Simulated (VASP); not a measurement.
# LiCd (Fd-3m) in VASP: notebook

One crystal, LiCd, is run at these levels: r2SCAN; tasks: single point.

Program: VASP 6.6.1. These are calculated values, not measurements. Logs are shortened: lines on timing, memory, paths and dates and some standing lists are left out, and cuts for length are marked.

## Step 1: The crystal as given

The structure is cubic, space group Fd-3m (No. 227). The conventional cell has a = 6.529 Å, b = 6.529 Å, c = 6.529 Å, α = 90.00°, β = 90.00°, γ = 90.00°. Around Li (site symmetry -43m) lie 4 Li at 2.83 Å and 4 Cd at 2.83 Å. Cd (site symmetry -43m) has 4 Li at 2.83 Å and 4 Cd at 2.83 Å as nearest neighbours.

The cell comes from a database or a generator and needn't be the stable form of this composition.

## Step 2: Single point, r2SCAN

Input file POSCAR:

```
LiCd
1.0
    0.0000000000      3.2643923404      3.2643923404
    3.2643923404      0.0000000000      3.2643923404
    3.2643923404      3.2643923404      0.0000000000
Li Cd
2 2
Direct
    0.2500000000      0.2500000000      0.2500000000
    0.0000000000      0.0000000000      0.0000000000
    0.7500000000      0.7500000000      0.7500000000
    0.5000000000      0.5000000000      0.5000000000
```

Input file INCAR.step1:

```
PREC     = Accurate       # precision mode
ENCUT    = 520            # plane-wave cutoff, eV
ISMEAR   = -1             # smearing method
SIGMA    = 0.1            # smearing width, eV
LREAL    = F              # projectors in reciprocal space
LASPH    = T              # aspherical terms in the spheres
NELM     = 80             # most SCF steps
NBANDS   = 23             # bands
GGA      = PE             # functional
ALGO     = Normal         # electronic algorithm
EDIFF    = 1E-4           # SCF threshold, eV
LWAVE    = T              # write WAVECAR
LCHARG   = F              # write CHGCAR
```

Input file INCAR.step2:

```
PREC     = Accurate       # precision mode
ENCUT    = 520            # plane-wave cutoff, eV
EDIFF    = 1E-6           # SCF threshold, eV
ISMEAR   = -1             # smearing method
SIGMA    = 0.1            # smearing width, eV
LREAL    = F              # projectors in reciprocal space
LASPH    = T              # aspherical terms in the spheres
NELM     = 80             # most SCF steps
ALGO     = Normal         # electronic algorithm
ISIF     = 2              # what is computed and relaxed
LWAVE    = F              # write WAVECAR
LCHARG   = F              # write CHGCAR
METAGGA  = R2SCAN         # meta-GGA
LMIXTAU  = T            
NBANDS   = 23             # bands
ISTART   = 1
```

Input file KPOINTS:

```
Automatic mesh
0
Gamma
  6 6 6
```

Potentials or basis: VASP PAW PBE potentials, release 64 (Li_sv, Cd).

On the command line:

```bash
$ cat potpaw_PBE.64/Li_sv/POTCAR potpaw_PBE.64/Cd/POTCAR > POTCAR
$ cp INCAR.step1 INCAR
$ mpirun -np 1 vasp_std > vasp.out
$ cp INCAR.step2 INCAR
$ mpirun -np 1 vasp_std > vasp.out
```

OUTCAR:

```text
PREC = Accurate
   ENCUT = 520
   EDIFF = 1E-6
   ISMEAR = -1
   LREAL = F
   LASPH = T
   NELM = 80
   ISIF = 2
   METAGGA = R2SCAN
   ISTART = 1

 ion  position               nearest neighbor table
   1  0.250  0.250  0.250-   4 2.83   4 2.83   4 2.83   4 2.83
   2  0.000  0.000  0.000-   3 2.83   3 2.83   3 2.83   3 2.83
   3  0.750  0.750  0.750-   4 2.83   4 2.83   4 2.83   2 2.83   2 2.83   2 2.83   4 2.83   2 2.83

   4  0.500  0.500  0.500-   1 2.83   1 2.83   1 2.83   3 2.83   3 2.83   3 2.83   3 2.83   1 2.83

  LATTYP: Found a face centered cubic cell.
 ALAT       =     6.5287846808

  Lattice vectors:

 A1 = (   0.0000000000,   3.2643923404,   3.2643923404)
 A2 = (   3.2643923404,   0.0000000000,   3.2643923404)
 A3 = (   3.2643923404,   3.2643923404,   0.0000000000)

Analysis of symmetry for initial positions (statically):
=====================================================================
 Subroutine PRICEL returns:
 Original cell was already a primitive cell.

 Routine SETGRP: Setting up the symmetry group for a
 face centered cubic supercell.

 Subroutine GETGRP returns: Found 48 space group operations
 (whereof 24 operations were pure point group operations)
 out of a pool of 48 trial point group operations.

The static configuration has the point symmetry T_d .
 The point group associated with its full space group is O_h .

Analysis of symmetry for dynamics (positions and initial velocities):
=====================================================================
 Subroutine PRICEL returns:
 Original cell was already a primitive cell.

 Routine SETGRP: Setting up the symmetry group for a
 face centered cubic supercell.

 Subroutine GETGRP returns: Found 48 space group operations
 (whereof 24 operations were pure point group operations)
 out of a pool of 48 trial point group operations.

The dynamic configuration has the point symmetry T_d .
 The point group associated with its full space group is O_h .

 Subroutine INISYM returns: Found 48 space group operations
 (whereof 24 operations are pure point group operations),
 and found     1 'primitive' translations

----------------------------------------------------------------------------------------

                                     Primitive cell

[... 81 lines left out ...]
   LSORBIT =      F    spin-orbit coupling
   LASPH  =      T    aspherical Exc in radial PAW
   ENCUT  =  520.0 eV  38.22 Ry    6.18 a.u.   8.58  8.58  8.58*2*pi/ulx,y,z
   NELM   =     80;   NELMIN=  2; NELMDL=  0     # of ELM steps
   EDIFF  = 0.1E-05   stopping-criterion for ELM
   LREAL  =      F    real-space projection
   EDIFFG = 0.1E-04   stopping-criterion for IOM
   NSW    =      0    number of steps for IOM
   IBRION =     -1    ionic relax: 0-MD 1-quasi-New 2-CG
   NFREE  =      0    steps in history (QN), initial steepest desc. (CG)
   ISIF   =      2    stress and relaxation
   ISYM   =      2    0-nonsym 1-usesym 2-fastsym
   POTIM  = 0.5000    time-step for ionic-motion
   TEBEG  =    0.0;   TEEND  =   0.0 temperature during run
   PSTRESS=    0.0 pullay stress
   NELECT =      30.0000    total number of electrons
   NUPDOWN=      -1.0000    fix difference up-down
   EMIN   =  10.00;   EMAX   =-10.00  energy-range for DOS
   EFERMI =   0.00;   METHOD = LEGACY
   ISMEAR =    -1;   SIGMA  =   0.10  broadening in eV -4-tet -1-fermi 0-gaus
   EFERMI_NEDOS =   21; number of points for ismear=-14 and -15
   IALGO  =     38    algorithm
   IMIX   =      4    mixing-type and parameters
     AMIX     =   0.40;   BMIX     =  1.00
     AMIX_MAG =   1.60;   BMIX_MAG =  1.00
  volume/ion in A,a.u.               =      17.39       117.37
  Fermi-wavevector in a.u.,A,eV,Ry     =   1.236810  2.337232 20.812810  1.529698
  Thomas-Fermi vector in A             =   2.371403
   LORBIT       =      0    0 simple, 1 ext, 2 COOP (PROOUT), +10 PAW based schemes
   METAGGA = R2SCAN    functional components
   LHFCALC =     F    Hartree Fock is set to
   AEXX    =    0.0000 exact exchange contribution
   IVDW    =     0    specifies the selected vdW correction
   LEPSILON=     F    determine dielectric tensor
   LRPA    =     F    only Hartree local field effects (RPA)
 non-spin polarized calculation
  energy-cutoff  :      520.00
  volume of cell :       69.57
 maximum number of plane-waves:      1895
 NGX is ok and might be reduce to    36
   NGX = 17   NGY = 17   NGZ = 17

 number of electron      29.9999999 magnetization

 Free energy of the ion-electron system (eV)
  ---------------------------------------------------
  ext. energy  EPLUGINS =         0.00000000
  ---------------------------------------------------
  free energy    TOTEN  =       -46.02949584 eV

  energy without entropy =      -45.97799792  energy(sigma->0) =      -46.00374688

 E-fermi :   2.3864     XC(G=0): -10.6430

 val. band max:        1.9760377435   @ k =  -0.3333   0.1667   0.0000
 cond. band min:       2.3909657814   @ k =  -0.1667   0.1667   0.0000
 fundamental gap:      0.4149280379
 Fermi energy:         2.3863693338

 k-point     1 :       0.0000    0.0000    0.0000
  band No.  band energies     occupation
      1     -45.6371      2.00000
      2     -45.6081      2.00000
      3      -7.1790      2.00000
      4      -7.1790      2.00000
      5      -7.1790      2.00000
      6      -7.1543      2.00000
[... 405 lines left out ...]
     22      13.1534      0.00000
     23      14.3765      0.00000

------------------------ aborting loop because EDIFF is reached ----------------------------------------

  FORCE on cell =-STRESS in cart. coord.  units (eV):
  Direction    XX          YY          ZZ          XY          YZ          ZX
  --------------------------------------------------------------------------------------
  -------------------------------------------------------------------------------------
  Total        1.3051291      1.3051291      1.3051291     -0.0000000      0.0000000     -0.0000000
  in kB       30.0557108     30.0557108     30.0557108     -0.0000000      0.0000000     -0.0000000
  external PRESSURE =      30.0557108 kB  Pullay stress =       0.0000000 kB

 VOLUME and BASIS-vectors are now :
 -----------------------------------------------------------------------------
  energy-cutoff  :      520.00
  volume of cell :       69.57
      direct lattice vectors                 reciprocal lattice vectors
     0.000000000  3.264392340  3.264392340    -0.153167863  0.153167863  0.153167863
     3.264392340  0.000000000  3.264392340     0.153167863 -0.153167863  0.153167863
     3.264392340  3.264392340  0.000000000     0.153167863  0.153167863 -0.153167863

 POSITION                                       TOTAL-FORCE (eV/Angst)
 -----------------------------------------------------------------------------------
      1.63220      1.63220      1.63220        -0.000000     -0.000000     -0.000000
      0.00000      0.00000      0.00000        -0.000000      0.000000      0.000000
      4.89659      4.89659      4.89659         0.000000     -0.000000     -0.000000
      3.26439      3.26439      3.26439        -0.000000      0.000000      0.000000
 -----------------------------------------------------------------------------------
    total drift:                                0.000000      0.000000      0.000000

  FREE ENERGIE OF THE ION-ELECTRON SYSTEM (eV)
  ---------------------------------------------------
  free  energy   TOTEN  =       -46.0294958401 eV

  energy  without entropy=      -45.9779979171  energy(sigma->0) =      -46.00374688
```

It took 69 s on 1 thread of Intel Xeon 6975P-C (Granite Rapids), shared host; peak memory 0.22 GiB.

What came out:

```yaml
Free_energy: -46.0295 eV
Band_gap_on_the_k_mesh: none (metal or under the smearing width)
```

Caveat: the cutoff is under 1.25 times the usual one of these potentials, so pressure, stress and relaxed cells hold a basis-set (Pulay) error; the PAW data sets were made with another functional, which shifts forces and pressure a little.

## Step 3: Single point, r2SCAN

This run uses another cell than the first one, of 17.76 Å³/atom, 1.021 times its volume.

Input file POSCAR:

```
LiCd
1.0
    0.0000000000      3.2873817763      3.2873817763
    3.2873817763      0.0000000000      3.2873817763
    3.2873817763      3.2873817763      0.0000000000
Li Cd
2 2
Direct
    0.2500000000      0.2500000000      0.2500000000
    0.0000000000      0.0000000000      0.0000000000
    0.7500000000      0.7500000000      0.7500000000
    0.5000000000      0.5000000000      0.5000000000
```

Input file INCAR.step1:

```
PREC = Accurate
ENCUT = 520
ISMEAR = -1
SIGMA = 0.1
LREAL = False
LASPH = True
NELM = 80
NBANDS = 23
GGA = PE
ALGO = Normal
EDIFF = 1E-4
LWAVE = True
LCHARG = False
```

Input file INCAR.step2:

```
PREC = Accurate
ENCUT = 520
EDIFF = 1E-7
ISMEAR = -1
SIGMA = 0.1
LREAL = False
LASPH = True
NELM = 80
ALGO = Normal
ISIF = 2
LWAVE = False
LCHARG = False
METAGGA = R2SCAN
LMIXTAU = True
NBANDS = 23
ISTART = 1
```

Input file KPOINTS:

```
regular mesh
0
Gamma
  6 6 6
```

Potentials or basis: VASP PAW PBE potentials, release 64 (Li_sv, Cd).

On the command line:

```bash
$ cat potpaw_PBE.64/Li_sv/POTCAR potpaw_PBE.64/Cd/POTCAR > POTCAR
$ cp INCAR.step1 INCAR
$ mpirun -np 1 vasp_std > vasp.out
$ cp INCAR.step2 INCAR
$ mpirun -np 1 vasp_std > vasp.out
```

OUTCAR:

```text
PREC = Accurate
   ENCUT = 520
   EDIFF = 1E-7
   ISMEAR = -1
   LREAL = False
   LASPH = True
   NELM = 80
   ISIF = 2
   METAGGA = R2SCAN
   ISTART = 1

 ion  position               nearest neighbor table
   1  0.250  0.250  0.250-   4 2.85   4 2.85   4 2.85   4 2.85
   2  0.000  0.000  0.000-   3 2.85   3 2.85   3 2.85   3 2.85
   3  0.750  0.750  0.750-   4 2.85   4 2.85   4 2.85   2 2.85   4 2.85   2 2.85   2 2.85   2 2.85

   4  0.500  0.500  0.500-   1 2.85   1 2.85   1 2.85   1 2.85   3 2.85   3 2.85   3 2.85   3 2.85

  LATTYP: Found a face centered cubic cell.
 ALAT       =     6.5747635526

  Lattice vectors:

 A1 = (   0.0000000000,   3.2873817763,   3.2873817763)
 A2 = (   3.2873817763,   0.0000000000,   3.2873817763)
 A3 = (   3.2873817763,   3.2873817763,   0.0000000000)

Analysis of symmetry for initial positions (statically):
=====================================================================
 Subroutine PRICEL returns:
 Original cell was already a primitive cell.

 Routine SETGRP: Setting up the symmetry group for a
 face centered cubic supercell.

 Subroutine GETGRP returns: Found 48 space group operations
 (whereof 24 operations were pure point group operations)
 out of a pool of 48 trial point group operations.

The static configuration has the point symmetry T_d .
 The point group associated with its full space group is O_h .

Analysis of symmetry for dynamics (positions and initial velocities):
=====================================================================
 Subroutine PRICEL returns:
 Original cell was already a primitive cell.

 Routine SETGRP: Setting up the symmetry group for a
 face centered cubic supercell.

[... 113 lines left out ...]
   EMIN   =  10.00;   EMAX   =-10.00  energy-range for DOS
   EFERMI =   0.00;   METHOD = LEGACY
   ISMEAR =    -1;   SIGMA  =   0.10  broadening in eV -4-tet -1-fermi 0-gaus
   EFERMI_NEDOS =   21; number of points for ismear=-14 and -15
   IALGO  =     38    algorithm
   IMIX   =      4    mixing-type and parameters
     AMIX     =   0.40;   BMIX     =  1.00
     AMIX_MAG =   1.60;   BMIX_MAG =  1.00
  volume/ion in A,a.u.               =      17.76       119.87
  Fermi-wavevector in a.u.,A,eV,Ry     =   1.228160  2.320887 20.522730  1.508378
  Thomas-Fermi vector in A             =   2.363096
   LORBIT       =      0    0 simple, 1 ext, 2 COOP (PROOUT), +10 PAW based schemes
   METAGGA = R2SCAN    functional components
   LHFCALC =     F    Hartree Fock is set to
   AEXX    =    0.0000 exact exchange contribution
   IVDW    =     0    specifies the selected vdW correction
   LEPSILON=     F    determine dielectric tensor
   LRPA    =     F    only Hartree local field effects (RPA)
 non-spin polarized calculation
  energy-cutoff  :      520.00
  volume of cell :       71.05
 maximum number of plane-waves:      1932
 NGX is ok and might be reduce to    36
   NGX = 17   NGY = 17   NGZ = 17

 number of electron      30.0000015 magnetization

 Free energy of the ion-electron system (eV)
  ---------------------------------------------------
  ext. energy  EPLUGINS =         0.00000000
  ---------------------------------------------------
  free energy    TOTEN  =       -46.05323363 eV

  energy without entropy =      -46.00154947  energy(sigma->0) =      -46.02739155

 E-fermi :   2.2723     XC(G=0): -10.5417

 val. band max:        1.8638764355   @ k =  -0.3333   0.1667   0.0000
 cond. band min:       2.2735570104   @ k =   0.5000   0.1667   0.0000
 fundamental gap:      0.4096805749
 Fermi energy:         2.2723365664

 k-point     1 :       0.0000    0.0000    0.0000
  band No.  band energies     occupation
      1     -45.7848      2.00000
      2     -45.7581      2.00000
      3      -7.2388      2.00000
      4      -7.2388      2.00000
      5      -7.2388      2.00000
      6      -7.2136      2.00000
[... 405 lines left out ...]
     22      12.8951      0.00000
     23      14.0921      0.00000

------------------------ aborting loop because EDIFF is reached ----------------------------------------

  FORCE on cell =-STRESS in cart. coord.  units (eV):
  Direction    XX          YY          ZZ          XY          YZ          ZX
  --------------------------------------------------------------------------------------
  -------------------------------------------------------------------------------------
  Total        0.8632425      0.8632425      0.8632425     -0.0000000      0.0000000      0.0000000
  in kB       19.4653842     19.4653842     19.4653842     -0.0000000      0.0000000      0.0000000
  external PRESSURE =      19.4653842 kB  Pullay stress =       0.0000000 kB

 VOLUME and BASIS-vectors are now :
 -----------------------------------------------------------------------------
  energy-cutoff  :      520.00
  volume of cell :       71.05
      direct lattice vectors                 reciprocal lattice vectors
     0.000000000  3.287381776  3.287381776    -0.152096724  0.152096724  0.152096724
     3.287381776  0.000000000  3.287381776     0.152096724 -0.152096724  0.152096724
     3.287381776  3.287381776  0.000000000     0.152096724  0.152096724 -0.152096724

 POSITION                                       TOTAL-FORCE (eV/Angst)
 -----------------------------------------------------------------------------------
      1.64369      1.64369      1.64369        -0.000000      0.000000      0.000000
      0.00000      0.00000      0.00000         0.000000     -0.000000      0.000000
      4.93107      4.93107      4.93107         0.000000     -0.000000      0.000000
      3.28738      3.28738      3.28738         0.000000      0.000000     -0.000000
 -----------------------------------------------------------------------------------
    total drift:                                0.000000      0.000000      0.000000

  FREE ENERGIE OF THE ION-ELECTRON SYSTEM (eV)
  ---------------------------------------------------
  free  energy   TOTEN  =       -46.0532336319 eV

  energy  without entropy=      -46.0015494674  energy(sigma->0) =      -46.02739155
```

OSZICAR.step1:

```text
N       E                     dE             d eps       ncg     rms          rms(c)
DAV:   1     0.209417349839E+03    0.20942E+03   -0.14212E+04   736   0.132E+03
DAV:   2     0.379220029727E+01   -0.20563E+03   -0.19718E+03   806   0.344E+02
DAV:   3    -0.666010366536E+01   -0.10452E+02   -0.10326E+02  1331   0.679E+01
DAV:   4    -0.685775105995E+01   -0.19765E+00   -0.19744E+00   827   0.793E+00
DAV:   5    -0.686185059172E+01   -0.40995E-02   -0.40992E-02  1084   0.874E-01    0.398E+00
DAV:   6    -0.635069733392E+01    0.51115E+00   -0.12377E+00   897   0.109E+01    0.338E+00
DAV:   7    -0.631733423619E+01    0.33363E-01   -0.79894E-02   912   0.166E+00    0.190E+00
DAV:   8    -0.630845800206E+01    0.88762E-02   -0.13077E-02   947   0.986E-01    0.128E-01
DAV:   9    -0.630856711581E+01   -0.10911E-03   -0.11362E-03   930   0.205E-01    0.539E-02
DAV:  10    -0.630857103590E+01   -0.39201E-05   -0.86922E-05   590   0.722E-02
   1 F= -.63085710E+01 E0= -.62821565E+01  d E =-.528291E-01
```

Run time: 96 s. Hardware: 1 thread of Intel Xeon 6975P-C (Granite Rapids), shared host; peak memory 0.22 GiB.

Results:

```yaml
Free_energy: -46.0532 eV
Band_gap_on_the_k_mesh: none (metal or under the smearing width)
```

Caveat: the cutoff is under 1.25 times the usual one of these potentials, so pressure, stress and relaxed cells hold a basis-set (Pulay) error; the PAW data sets were made with another functional, which shifts forces and pressure a little.

[end of part 1 of 2]
